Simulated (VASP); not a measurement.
# ScCu (Pm-3m) in VASP: single point with PBEsol

Aim: the single point of ScCu with PBEsol.

Everything below comes from runs of VASP 6.6.1. Logs are shortened: lines on timing, memory, paths and dates and some standing lists are left out, and cuts for length are marked.

### Step 1. The cell of the first run

The structure is cubic, space group Pm-3m (No. 221). Conventional cell: a = 3.256 Å, b = 3.256 Å, c = 3.256 Å, α = 90.00°, β = 90.00°, γ = 90.00°. Sc (site symmetry m-3m) has 8 Cu at 2.82 Å and 6 Sc at 3.26 Å within 3.7 Å. Cu (site symmetry m-3m) has 8 Sc at 2.82 Å and 6 Cu at 3.26 Å within 3.7 Å.

### Step 2. Single point, PBEsol

INCAR reads:

```
PREC = Accurate ; ENCUT = 600
EDIFF = 1E-6 ; ISMEAR = 1
SIGMA = 0.15 ; LREAL = F
LASPH = T ; NELM = 120
ALGO = Normal ; ISIF = 2
LWAVE = F ; LCHARG = F
GGA = PS ; NBANDS = 18
GGA_COMPAT = F
```

KPOINTS reads:

```
regular mesh
0
Gamma
  8 8 8
```

POSCAR reads:

```
ScCu
1.0
    3.2560000000      0.0000000000      0.0000000000
    0.0000000000      3.2560000000      0.0000000000
    0.0000000000      0.0000000000      3.2560000000
Sc Cu
1 1
Direct
    0.5000000000      0.5000000000      0.5000000000
    0.0000000000      0.0000000000      0.0000000000
```

Potentials or basis: VASP PAW PBE potentials, release 64 (Sc_sv, Cu).

Launch:

```
cat potpaw_PBE.64/Sc_sv/POTCAR potpaw_PBE.64/Cu/POTCAR > POTCAR
mpirun -np 1 vasp_std > vasp.out
```

OUTCAR:

```text
PREC = Accurate
   ENCUT = 600
   EDIFF = 1E-6
   ISMEAR = 1
   LREAL = F
   LASPH = T
   NELM = 120
   ISIF = 2
   GGA = PS

 ion  position               nearest neighbor table
   1  0.500  0.500  0.500-   2 2.82   2 2.82   2 2.82   2 2.82   2 2.82   2 2.82   2 2.82   2 2.82

   2  0.000  0.000  0.000-   1 2.82   1 2.82   1 2.82   1 2.82   1 2.82   1 2.82   1 2.82   1 2.82

  LATTYP: Found a simple cubic cell.
 ALAT       =     3.2560000000

  Lattice vectors:

 A1 = (   3.2560000000,   0.0000000000,   0.0000000000)
 A2 = (   0.0000000000,   3.2560000000,   0.0000000000)
 A3 = (   0.0000000000,   0.0000000000,   3.2560000000)

Analysis of symmetry for initial positions (statically):
=====================================================================
 Subroutine PRICEL returns:
 Original cell was already a primitive cell.

 Routine SETGRP: Setting up the symmetry group for a
 simple cubic supercell.

 Subroutine GETGRP returns: Found 48 space group operations
 (whereof 48 operations were pure point group operations)
 out of a pool of 48 trial point group operations.

The static configuration has the point symmetry O_h .

Analysis of symmetry for dynamics (positions and initial velocities):
=====================================================================
 Subroutine PRICEL returns:
 Original cell was already a primitive cell.

 Routine SETGRP: Setting up the symmetry group for a
 simple cubic supercell.

 Subroutine GETGRP returns: Found 48 space group operations
 (whereof 48 operations were pure point group operations)
 out of a pool of 48 trial point group operations.

The dynamic configuration has the point symmetry O_h .

 Subroutine INISYM returns: Found 48 space group operations
 (whereof 48 operations are pure point group operations),
 and found     1 'primitive' translations

----------------------------------------------------------------------------------------

                                     Primitive cell

  volume of cell :      34.5186

  direct lattice vectors                    reciprocal lattice vectors
     3.256000000  0.000000000  0.000000000     0.307125307  0.000000000  0.000000000
     0.000000000  3.256000000  0.000000000     0.000000000  0.307125307  0.000000000
     0.000000000  0.000000000  3.256000000     0.000000000  0.000000000  0.307125307

  length of vectors
     3.256000000  3.256000000  3.256000000     0.307125307  0.307125307  0.307125307

  position of ions in fractional coordinates (direct lattice)
     0.500000000  0.500000000  0.500000000
     0.000000000  0.000000000  0.000000000

  ion indices of the primitive-cell ions
   primitive index   ion index
                 1           1
                 2           2

----------------------------------------------------------------------------------------

 KPOINTS: regular mesh

Automatic generation of k-mesh.
 Grid dimensions read from file:
 generate k-points for:    8    8    8

 Generating k-lattice:

  Cartesian coordinates                     Fractional coordinates (reciprocal lattice)
     0.038390663  0.000000000  0.000000000     0.125000000  0.000000000  0.000000000
     0.000000000  0.038390663  0.000000000     0.000000000  0.125000000  0.000000000
     0.000000000  0.000000000  0.038390663     0.000000000  0.000000000  0.125000000

  Length of vectors
     0.038390663  0.038390663  0.038390663

  Shift w.r.t. Gamma in fractional coordinates (k-lattice)
     0.000000000  0.000000000  0.000000000

 Subroutine IBZKPT returns following result:
 ===========================================

 Found     35 irreducible k-points:

 Following reciprocal coordinates:
            Coordinates               Weight
  0.000000  0.000000  0.000000      1.000000
  0.125000  0.000000  0.000000      6.000000
  0.250000  0.000000  0.000000      6.000000
  0.375000  0.000000  0.000000      6.000000
  0.500000  0.000000  0.000000      3.000000
  0.125000  0.125000  0.000000     12.000000
[... 16 lines left out ...]
  0.375000  0.375000  0.125000     24.000000
  0.500000  0.375000  0.125000     24.000000
 [... further k-points ...]
   k-points           NKPTS =     35   k-points in BZ     NKDIM =     35   number of bands    NBANDS=     18
   number of dos      NEDOS =    301   number of ions     NIONS =      2
   total plane-waves  NPLWV =  21952
   dimension x,y,z NGX =    28 NGY =   28 NGZ =   28
   dimension x,y,z NGXF=    56 NGYF=   56 NGZF=   56
   ions per type =               1   1
   NGX,Y,Z   is equivalent  to a cutoff of  14.30, 14.30, 14.30 a.u.
   NGXF,Y,Z  is equivalent  to a cutoff of  28.59, 28.59, 28.59 a.u.
 SYSTEM =  unknown system
   PREC   = accura    normal or accurate (medium, high low for compatibility)
   ISTART =      0    job   : 0-new  1-cont  2-samecut
   ICHARG =      2    charge: 1-file 2-atom 10-const
   ISPIN  =      1    spin polarized calculation?
   LNONCOLLINEAR =      F non collinear calculations
   LSORBIT =      F    spin-orbit coupling
   LASPH  =      T    aspherical Exc in radial PAW
   ENCUT  =  600.0 eV  44.10 Ry    6.64 a.u.   6.50  6.50  6.50*2*pi/ulx,y,z
   NELM   =    120;   NELMIN=  2; NELMDL= -5     # of ELM steps
   EDIFF  = 0.1E-05   stopping-criterion for ELM
   LREAL  =      F    real-space projection
   EDIFFG = 0.1E-04   stopping-criterion for IOM
   NSW    =      0    number of steps for IOM
   IBRION =     -1    ionic relax: 0-MD 1-quasi-New 2-CG
   NFREE  =      0    steps in history (QN), initial steepest desc. (CG)
   ISIF   =      2    stress and relaxation
   ISYM   =      2    0-nonsym 1-usesym 2-fastsym
   POTIM  = 0.5000    time-step for ionic-motion
   TEBEG  =    0.0;   TEEND  =   0.0 temperature during run
   PSTRESS=    0.0 pullay stress
   NELECT =      22.0000    total number of electrons
   NUPDOWN=      -1.0000    fix difference up-down
   EMIN   =  10.00;   EMAX   =-10.00  energy-range for DOS
   EFERMI =   0.00;   METHOD = LEGACY
   ISMEAR =     1;   SIGMA  =   0.15  broadening in eV -4-tet -1-fermi 0-gaus
   EFERMI_NEDOS =   21; number of points for ismear=-14 and -15
   IALGO  =     38    algorithm
   IMIX   =      4    mixing-type and parameters
     AMIX     =   0.40;   BMIX     =  1.00
     AMIX_MAG =   1.60;   BMIX_MAG =  1.00
  volume/ion in A,a.u.               =      17.26       116.47
  Fermi-wavevector in a.u.,A,eV,Ry     =   1.408850  2.662340 27.005625  1.984857
  Thomas-Fermi vector in A             =   2.530966
   LORBIT       =      0    0 simple, 1 ext, 2 COOP (PROOUT), +10 PAW based schemes
   GGA     = PS    functional components
   LHFCALC =     F    Hartree Fock is set to
   AEXX    =    0.0000 exact exchange contribution
   IVDW    =     0    specifies the selected vdW correction
   LEPSILON=     F    determine dielectric tensor
   LRPA    =     F    only Hartree local field effects (RPA)
 non-spin polarized calculation
 Methfessel and Paxton  Order N= 1 SIGMA  =   0.15
  energy-cutoff  :      600.00
  volume of cell :       34.52
 maximum number of plane-waves:      1189
 NGX is ok and might be reduce to    28
   NGX = 13   NGY = 13   NGZ = 13

 number of electron      22.0000012 magnetization

 Free energy of the ion-electron system (eV)
  ---------------------------------------------------
  ext. energy  EPLUGINS =         0.00000000
  ---------------------------------------------------
  free energy    TOTEN  =       -11.42892228 eV

  energy without entropy =      -11.42462649  energy(sigma->0) =      -11.42749035

 E-fermi :   5.4556     XC(G=0): -11.2600

 val. band max:        5.4340766324   @ k =   0.2500   0.0000   0.0000
 cond. band min:       5.4842783624   @ k =   0.2500   0.1250   0.0000
 fundamental gap:      0.0502017300
 Fermi energy:         5.4555820175

 k-point     1 :       0.0000    0.0000    0.0000
  band No.  band energies     occupation
      1     -44.1288      2.00000
      2     -22.7346      2.00000
      3     -22.7346      2.00000
      4     -22.7346      2.00000
      5      -1.7184      2.00000
      6       1.5374      2.00000
[... 10 lines left out ...]
     17      12.1405      0.00000
     18      12.1405      0.00000

 k-point     2 :       0.1250    0.0000    0.0000
  band No.  band energies     occupation
      1     -44.1256      2.00000
      2     -22.7697      2.00000
      3     -22.7317      2.00000
      4     -22.7317      2.00000
      5      -1.4644      2.00000
      6       1.5925      2.00000
[... 10 lines left out ...]
     17      12.7738      0.00000
     18      12.7738      0.00000

 k-point     3 :       0.2500    0.0000    0.0000
  band No.  band energies     occupation
      1     -44.1178      2.00000
      2     -22.8537      2.00000
      3     -22.7248      2.00000
      4     -22.7248      2.00000
      5      -0.7376      2.00000
      6       1.7316      2.00000
[... 10 lines left out ...]
     17      14.2078      0.00000
     18      14.2078      0.00000

 k-point     4 :       0.3750    0.0000    0.0000
  band No.  band energies     occupation
      1     -44.1100      2.00000
      2     -22.9364      2.00000
      3     -22.7179      2.00000
      4     -22.7179      2.00000
      5       0.3252      2.00000
      6       1.8808      2.00000
[... 375 lines left out ...]
      4     -22.7366      2.00000
      5       1.4186      2.00000
      6       1.7026      2.00000
[... 10 lines left out ...]
     17      13.2094      0.00000
     18      14.6907      0.00000

 k-point    23 :       0.3750    0.3750    0.1250
  band No.  band energies     occupation
      1     -44.0890      2.00000
      2     -22.9060      2.00000
      3     -22.9021      2.00000
      4     -22.7321      2.00000
      5       1.3160      2.00000
      6       1.6628      2.00000
[... 10 lines left out ...]
     17      11.8443      0.00000
     18      13.9382      0.00000

 k-point    24 :       0.5000    0.3750    0.1250
  band No.  band energies     occupation
      1     -44.0859      2.00000
      2     -22.9359      2.00000
      3     -22.8993      2.00000
      4     -22.7288      2.00000
      5       1.4026      2.00000
      6       1.5768      2.00000
[... 10 lines left out ...]
     17      11.9950      0.00000
     18      13.0499      0.00000

 [... further k-points ...]

------------------------ aborting loop because EDIFF is reached ----------------------------------------

  FORCE on cell =-STRESS in cart. coord.  units (eV):
  Direction    XX          YY          ZZ          XY          YZ          ZX
  --------------------------------------------------------------------------------------
  -------------------------------------------------------------------------------------
  Total       -0.7375343     -0.7375343     -0.7375343     -0.0000000      0.0000000      0.0000000
  in kB      -34.2325779    -34.2325779    -34.2325779     -0.0000000      0.0000000      0.0000000
  external PRESSURE =     -34.2325779 kB  Pullay stress =       0.0000000 kB

 VOLUME and BASIS-vectors are now :
 -----------------------------------------------------------------------------
  energy-cutoff  :      600.00
  volume of cell :       34.52
      direct lattice vectors                 reciprocal lattice vectors
     3.256000000  0.000000000  0.000000000     0.307125307  0.000000000  0.000000000
     0.000000000  3.256000000  0.000000000     0.000000000  0.307125307  0.000000000
     0.000000000  0.000000000  3.256000000     0.000000000  0.000000000  0.307125307

 POSITION                                       TOTAL-FORCE (eV/Angst)
 -----------------------------------------------------------------------------------
      1.62800      1.62800      1.62800         0.000000      0.000000      0.000000
      0.00000      0.00000      0.00000         0.000000      0.000000      0.000000
 -----------------------------------------------------------------------------------
    total drift:                               -0.000000      0.000000      0.000000

  FREE ENERGIE OF THE ION-ELECTRON SYSTEM (eV)
  ---------------------------------------------------
  free  energy   TOTEN  =       -11.4289222819 eV

  energy  without entropy=      -11.4246264926  energy(sigma->0) =      -11.42749035
```

Run time: 26 s. Hardware: 1 thread of Intel Xeon 8481C, shared host; peak memory 0.17 GiB.

What came out:

```
Free energy            : -11.4289 eV
Pressure               : -3.4 GPa
Band gap on the k mesh : zero (bands 11 and 12 overlap by 1.94 eV)
```

Caveat: the cell stands under tension; the PAW data sets were made with another functional, which shifts forces and pressure a little.

The gap in the log of VASP goes by the Fermi energy; the results here count the filled bands.